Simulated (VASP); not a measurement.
CaAu5, 6 atoms in the cell. It takes space group F-43m (No. 216, cubic). The conventional cell has a = 7.871 Å, b = 7.871 Å, c = 7.871 Å, α = 90.00°, β = 90.00°, γ = 90.00°. Au (site symmetry -43m) is surrounded by 12 Au at 3.26 Å and 4 Ca at 3.41 Å. Au (site symmetry 3m) is surrounded by 6 Au at 2.78 Å. Around Ca (site symmetry -43m) lie 16 Au at 3.26 to 3.41 Å. 

* Program: VASP 6.6.1
* Task: single point
* Functional: PBE
* Potentials or basis: VASP PAW PBE potentials, release 64 (Au, Ca_sv)
* Cutoff: 520 eV
* k mesh: 8 × 8 × 8
* Occupations: fermi-dirac, width 0.1 eV
* Spin: no spin polarisation
* Dipole correction: no
* Further INCAR settings: ALGO = Fast; EDIFF = 1e-06; NBANDS = 42

Potentials or basis: VASP PAW PBE potentials, release 64 (Au, Ca_sv).

The run is started by

```console
$ cat potpaw_PBE.64/Au/POTCAR potpaw_PBE.64/Ca_sv/POTCAR > POTCAR
$ mpirun -np 1 vasp_std > vasp.out
```

Hardware: 1 thread of Intel(R) Xeon(R) 6975P-C (Granite Rapids) (shared host).

Question: How long does it take, and how much memory?

Answer: Run time: 2.2 min on 1 thread of Intel(R) Xeon(R) 6975P-C (Granite Rapids), with other jobs on the host, peak memory 0.32 GiB. Counts: scf iterations 17, k points 29.
